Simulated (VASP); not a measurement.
# BaSrSn2O6 (P4/mmm) in VASP: single point with LDA

Aim: the single point of BaSrSn2O6 with LDA.

All numbers are computed with VASP 6.6.1; they aren't measurements. Logs are shortened: lines on timing, memory, paths and dates and some standing lists are left out, and cuts for length are marked.

**1. Starting point**

It takes space group P4/mmm (No. 123, tetragonal). The conventional cell has a = 4.146 Å, b = 4.146 Å, c = 8.295 Å, α = 90.00°, β = 90.00°, γ = 90.00°. Ba (site symmetry 4/mmm) is surrounded by 12 O at 2.93 to 2.97 Å. Sr (site symmetry 4/mmm) has 12 O at 2.89 to 2.93 Å as nearest neighbours. Around Sn (site symmetry 4mm) lie 6 O at 2.05 to 2.10 Å. Around O (site symmetry 4/mmm) lie 2 Sn at 2.10 Å. O (site symmetry 4/mmm) is surrounded by 2 Sn at 2.05 Å. O (site symmetry 2mm) has 2 Sn at 2.07 Å as nearest neighbours.

The cell comes from a database or a generator and needn't be the stable form of this composition.

**2. Single point, LDA**

Input file INCAR:

```
  ALGO = Normal
  EDIFF = 1E-6
  ENCUT = 520
  GGA = CA
  ISIF = 2
  ISMEAR = 0
  LASPH = T
  LCHARG = T
  LELF = T
  LREAL = F
  LUSENCCL = F
  LVHAR = T
  LWAVE = F
  NBANDS = 53
  NELM = 60
  PREC = Accurate
  SIGMA = 0.01
```

Input file KPOINTS:

```
k-points
0
Gamma
  2 2 1
```

Input file POSCAR:

```
BaSrSn2O6
1.0
    4.1464220000      0.0000000000      0.0000000000
    0.0000000000      4.1464220000      0.0000000000
    0.0000000000      0.0000000000      8.2948930000
Ba Sr Sn O
1 1 2 6
Direct
    0.5000000000      0.5000000000      0.0000000000
    0.5000000000      0.5000000000      0.5000000000
    0.0000000000      0.0000000000      0.7472060000
    0.0000000000      0.0000000000      0.2527940000
    0.0000000000      0.0000000000      0.0000000000
    0.0000000000      0.0000000000      0.5000000000
    0.0000000000      0.5000000000      0.2566640000
    0.0000000000      0.5000000000      0.7433360000
    0.5000000000      0.0000000000      0.7433360000
    0.5000000000      0.0000000000      0.2566640000
```

Potentials or basis: VASP PAW LDA potentials, release 64 (Ba_sv, Sr_sv, Sn_d, O).

Launch:

```console
cat potpaw_LDA.64/Ba_sv/POTCAR potpaw_LDA.64/Sr_sv/POTCAR potpaw_LDA.64/Sn_d/POTCAR potpaw_LDA.64/O/POTCAR > POTCAR
mpirun -np 1 vasp_std > vasp.out
```

OUTCAR:

```text
EDIFF = 1E-6
   ENCUT = 520
   GGA = CA
   ISIF = 2
   ISMEAR = 0
   LASPH = T
   LREAL = F
   NELM = 60
   PREC = Accurate

 ion  position               nearest neighbor table
   1  0.500  0.500  0.000-   5 2.93   5 2.93   5 2.93   5 2.93  10 2.97   7 2.97   9 2.97  10 2.97
                             8 2.97   7 2.97   8 2.97   9 2.97   3 3.60   4 3.60   4 3.60   4 3.60
   2  0.500  0.500  0.500-   7 2.89   8 2.89   9 2.89  10 2.89   9 2.89  10 2.89   7 2.89   8 2.89
                             6 2.93   6 2.93   6 2.93   6 2.93   3 3.58   4 3.58   4 3.58   4 3.58
   3  0.000  0.000  0.747-   6 2.05   8 2.07   9 2.07   8 2.07   9 2.07   5 2.10   2 3.58   2 3.58
                             2 3.58   2 3.58   1 3.60   1 3.60   1 3.60   1 3.60
   4  0.000  0.000  0.253-   6 2.05   7 2.07  10 2.07   7 2.07  10 2.07   5 2.10   2 3.58   2 3.58
                             2 3.58   2 3.58   1 3.60   1 3.60   1 3.60   1 3.60
   5  0.000  0.000  0.000-   3 2.10   4 2.10   1 2.93   1 2.93   1 2.93   1 2.93
   6  0.000  0.000  0.500-   3 2.05   4 2.05   2 2.93   2 2.93   2 2.93   2 2.93
   7  0.000  0.500  0.257-   4 2.07   4 2.07   2 2.89   2 2.89   1 2.97   1 2.97
   8  0.000  0.500  0.743-   3 2.07   3 2.07   2 2.89   2 2.89   1 2.97   1 2.97
   9  0.500  0.000  0.743-   3 2.07   3 2.07   2 2.89   2 2.89   1 2.97   1 2.97
  10  0.500  0.000  0.257-   4 2.07   4 2.07   2 2.89   2 2.89   1 2.97   1 2.97

  LATTYP: Found a simple tetragonal cell.
 ALAT       =     4.1464220000
 C/A-ratio  =     2.0004941610

  Lattice vectors:

 A1 = (   4.1464220000,   0.0000000000,   0.0000000000)
 A2 = (   0.0000000000,   4.1464220000,   0.0000000000)
 A3 = (   0.0000000000,   0.0000000000,   8.2948930000)

Analysis of symmetry for initial positions (statically):
=====================================================================
 Subroutine PRICEL returns:
 Original cell was already a primitive cell.

 Routine SETGRP: Setting up the symmetry group for a
 simple tetragonal supercell.

 Subroutine GETGRP returns: Found 16 space group operations
 (whereof 16 operations were pure point group operations)
 out of a pool of 16 trial point group operations.

The static configuration has the point symmetry D_4h.

Analysis of symmetry for dynamics (positions and initial velocities):
=====================================================================
 Subroutine PRICEL returns:
 Original cell was already a primitive cell.

 Routine SETGRP: Setting up the symmetry group for a
 simple tetragonal supercell.

 Subroutine GETGRP returns: Found 16 space group operations
 (whereof 16 operations were pure point group operations)
 out of a pool of 16 trial point group operations.

The dynamic configuration has the point symmetry D_4h.

 Subroutine INISYM returns: Found 16 space group operations
 (whereof 16 operations are pure point group operations),
 and found     1 'primitive' translations

----------------------------------------------------------------------------------------

                                     Primitive cell

  volume of cell :     142.6126

  direct lattice vectors                    reciprocal lattice vectors
     4.146422000  0.000000000  0.000000000     0.241171786  0.000000000  0.000000000
     0.000000000  4.146422000  0.000000000     0.000000000  0.241171786  0.000000000
     0.000000000  0.000000000  8.294893000     0.000000000  0.000000000  0.120556106

  length of vectors
     4.146422000  4.146422000  8.294893000     0.241171786  0.241171786  0.120556106

  position of ions in fractional coordinates (direct lattice)
     0.500000000  0.500000000  0.000000000
     0.500000000  0.500000000  0.500000000
     0.000000000  0.000000000  0.747206000
     0.000000000  0.000000000  0.252794000
     0.000000000  0.000000000  0.000000000
     0.000000000  0.000000000  0.500000000
     0.000000000  0.500000000  0.256664000
     0.000000000  0.500000000  0.743336000
     0.500000000  0.000000000  0.743336000
     0.500000000  0.000000000  0.256664000

  ion indices of the primitive-cell ions
   primitive index   ion index
                 1           1
                 2           2
                 3           3
                 4           4
                 5           5
                 6           6
                 7           7
                 8           8
                 9           9
                10          10

----------------------------------------------------------------------------------------

 KPOINTS: k-points

Automatic generation of k-mesh.
 Grid dimensions read from file:
 generate k-points for:    2    2    1

 Generating k-lattice:

  Cartesian coordinates                     Fractional coordinates (reciprocal lattice)
     0.120585893  0.000000000  0.000000000     0.500000000  0.000000000  0.000000000
     0.000000000  0.120585893  0.000000000     0.000000000  0.500000000  0.000000000
     0.000000000  0.000000000  0.120556106     0.000000000  0.000000000  1.000000000

  Length of vectors
     0.120585893  0.120585893  0.120556106

  Shift w.r.t. Gamma in fractional coordinates (k-lattice)
     0.000000000  0.000000000  0.000000000

 Subroutine IBZKPT returns following result:
 ===========================================

 Found      3 irreducible k-points:

 Following reciprocal coordinates:
            Coordinates               Weight
  0.000000  0.000000  0.000000      1.000000
  0.500000  0.000000  0.000000      2.000000
  0.500000  0.500000  0.000000      1.000000
   k-points           NKPTS =      3   k-points in BZ     NKDIM =      3   number of bands    NBANDS=     53
   number of dos      NEDOS =    301   number of ions     NIONS =     10
   total plane-waves  NPLWV =  65536
   dimension x,y,z NGX =    32 NGY =   32 NGZ =   64
   dimension x,y,z NGXF=    64 NGYF=   64 NGZF=  128
   ions per type =               1   1   2   6
   NGX,Y,Z   is equivalent  to a cutoff of  12.83, 12.83, 12.83 a.u.
   NGXF,Y,Z  is equivalent  to a cutoff of  25.66, 25.66, 25.65 a.u.
 SYSTEM =  unknown system
   PREC   = accura    normal or accurate (medium, high low for compatibility)
   ISTART =      0    job   : 0-new  1-cont  2-samecut
   ICHARG =      2    charge: 1-file 2-atom 10-const
   ISPIN  =      1    spin polarized calculation?
   LNONCOLLINEAR =      F non collinear calculations
   LSORBIT =      F    spin-orbit coupling
   LASPH  =      T    aspherical Exc in radial PAW
   ENCUT  =  520.0 eV  38.22 Ry    6.18 a.u.   7.71  7.71 15.42*2*pi/ulx,y,z
   NELM   =     60;   NELMIN=  2; NELMDL= -5     # of ELM steps
   EDIFF  = 0.1E-05   stopping-criterion for ELM
   LREAL  =      F    real-space projection
   EDIFFG = 0.1E-04   stopping-criterion for IOM
   NSW    =      0    number of steps for IOM
   IBRION =     -1    ionic relax: 0-MD 1-quasi-New 2-CG
   NFREE  =      0    steps in history (QN), initial steepest desc. (CG)
   ISIF   =      2    stress and relaxation
   ISYM   =      2    0-nonsym 1-usesym 2-fastsym
   POTIM  = 0.5000    time-step for ionic-motion
   TEBEG  =    0.0;   TEEND  =   0.0 temperature during run
   PSTRESS=    0.0 pullay stress
   NELECT =      84.0000    total number of electrons
   NUPDOWN=      -1.0000    fix difference up-down
   EMIN   =  10.00;   EMAX   =-10.00  energy-range for DOS
   EFERMI =   0.00;   METHOD = LEGACY
   ISMEAR =     0;   SIGMA  =   0.01  broadening in eV -4-tet -1-fermi 0-gaus
   EFERMI_NEDOS =   21; number of points for ismear=-14 and -15
   IALGO  =     38    algorithm
   IMIX   =      4    mixing-type and parameters
     AMIX     =   0.40;   BMIX     =  1.00
     AMIX_MAG =   1.60;   BMIX_MAG =  1.00
  volume/ion in A,a.u.               =      14.26        96.24
  Fermi-wavevector in a.u.,A,eV,Ry     =   1.372299  2.593269 25.622544  1.883204
  Thomas-Fermi vector in A             =   2.497918
   LORBIT       =      0    0 simple, 1 ext, 2 COOP (PROOUT), +10 PAW based schemes
   GGA     = CA    functional components
   LHFCALC =     F    Hartree Fock is set to
   AEXX    =    0.0000 exact exchange contribution
   IVDW    =     0    specifies the selected vdW correction
   LEPSILON=     F    determine dielectric tensor
   LRPA    =     F    only Hartree local field effects (RPA)
 non-spin polarized calculation
 Gauss-broadening in eV      SIGMA  =   0.01
  energy-cutoff  :      520.00
  volume of cell :      142.61
 maximum number of plane-waves:      3871
 NGX is ok and might be reduce to    32
   NGX = 15   NGY = 15   NGZ = 31

 number of electron      84.0000017 magnetization

 Free energy of the ion-electron system (eV)
  ---------------------------------------------------
  ext. energy  EPLUGINS =         0.00000000
  ---------------------------------------------------
  free energy    TOTEN  =       -69.94118195 eV

  energy without entropy =      -69.94118195  energy(sigma->0) =      -69.94118195

 E-fermi :   3.9883     XC(G=0): -11.2961

 val. band max:        3.9429828517   @ k =   0.5000   0.5000   0.0000
 cond. band min:       4.4168846721   @ k =   0.0000   0.0000   0.0000
 fundamental gap:      0.4739018204
 Fermi energy:         3.9883095006

 k-point     1 :       0.0000    0.0000    0.0000
  band No.  band energies     occupation
      1     -28.9196      2.00000
      2     -21.2026      2.00000
      3     -16.7196      2.00000
      4     -16.7188      2.00000
      5     -16.7155      2.00000
      6     -16.4556      2.00000
[... 45 lines left out ...]
     52      10.8845      0.00000
     53      11.2717      0.00000

 k-point     2 :       0.5000    0.0000    0.0000
  band No.  band energies     occupation
      1     -28.9099      2.00000
      2     -21.1412      2.00000
      3     -16.7162      2.00000
      4     -16.5975      2.00000
      5     -16.4557      2.00000
      6     -16.2339      2.00000
[... 45 lines left out ...]
     52      12.2710      0.00000
     53      12.2938      0.00000

 k-point     3 :       0.5000    0.5000    0.0000
  band No.  band energies     occupation
      1     -28.9011      2.00000
      2     -21.0936      2.00000
      3     -16.5986      2.00000
      4     -16.2336      2.00000
      5     -16.2335      2.00000
      6     -16.2330      2.00000
[... 45 lines left out ...]
     52      12.3843      0.00000
     53      12.4653      0.00000

------------------------ aborting loop because EDIFF is reached ----------------------------------------

  FORCE on cell =-STRESS in cart. coord.  units (eV):
  Direction    XX          YY          ZZ          XY          YZ          ZX
  --------------------------------------------------------------------------------------
  -------------------------------------------------------------------------------------
  Total       -8.2204468     -8.2204468     -8.3727285      0.0000000     -0.0000000      0.0000000
  in kB      -92.3524065    -92.3524065    -94.0632116      0.0000000     -0.0000000      0.0000000
  external PRESSURE =     -92.9226749 kB  Pullay stress =       0.0000000 kB

 VOLUME and BASIS-vectors are now :
 -----------------------------------------------------------------------------
  energy-cutoff  :      520.00
  volume of cell :      142.61
      direct lattice vectors                 reciprocal lattice vectors
     4.146422000  0.000000000  0.000000000     0.241171786  0.000000000  0.000000000
     0.000000000  4.146422000  0.000000000     0.000000000  0.241171786  0.000000000
     0.000000000  0.000000000  8.294893000     0.000000000  0.000000000  0.120556106

 POSITION                                       TOTAL-FORCE (eV/Angst)
 -----------------------------------------------------------------------------------
      2.07321      2.07321      0.00000         0.000000     -0.000000      0.000000
      2.07321      2.07321      4.14745         0.000000     -0.000000      0.000000
      0.00000      0.00000      6.19799         0.000000     -0.000000     -0.095754
      0.00000      0.00000      2.09690        -0.000000     -0.000000      0.095754
      0.00000      0.00000      0.00000         0.000000     -0.000000      0.000000
      0.00000      0.00000      4.14745         0.000000     -0.000000      0.000000
      0.00000      2.07321      2.12900         0.000000     -0.000000      0.003964
      0.00000      2.07321      6.16589         0.000000      0.000000     -0.003964
      2.07321      0.00000      6.16589        -0.000000      0.000000     -0.003964
      2.07321      0.00000      2.12900         0.000000      0.000000      0.003964
 -----------------------------------------------------------------------------------
    total drift:                                0.000000      0.000000     -0.000000

  FREE ENERGIE OF THE ION-ELECTRON SYSTEM (eV)
  ---------------------------------------------------
  free  energy   TOTEN  =       -69.9411819546 eV

  energy  without entropy=      -69.9411819546  energy(sigma->0) =      -69.94118195
```

Run time: 25 s. Hardware: 1 × NVIDIA H100 80GB with 1 thread of AMD EPYC 7R13 (Zen 3), shared host; peak memory 1.3 GiB.

What came out:

| Item | Value |
| --- | --- |
| Free energy | -69.9412 eV |
| Pressure | -9.3 GPa |
| Largest force | 0.096 eV/Å |
| Band gap on the k mesh | 0.47 eV, indirect (least direct gap 1.17 eV) |

Forces on the atoms (eV/Å):
```
Ba   0.000  0.000  0.000
Sr   0.000  0.000  0.000
Sn   0.000  0.000 -0.096
Sn   0.000  0.000  0.096
O    0.000  0.000  0.000
O    0.000  0.000  0.000
O    0.000  0.000  0.004
O    0.000  0.000 -0.004
O    0.000  0.000 -0.004
O    0.000  0.000  0.004
```

Stress tensor (GPa, compression positive):
```
-9.24  0.00  0.00
 0.00 -9.24  0.00
 0.00  0.00 -9.41
```

Caveat: the k mesh is coarse (spacing up to 0.76 Å⁻¹), so the values aren't converged; spin-orbit coupling is left out, which moves the levels of the heavy elements; an odd mesh through Γ misses points on the zone boundary, where band edges often lie. As with any semilocal functional, this LDA gap is likely too small.
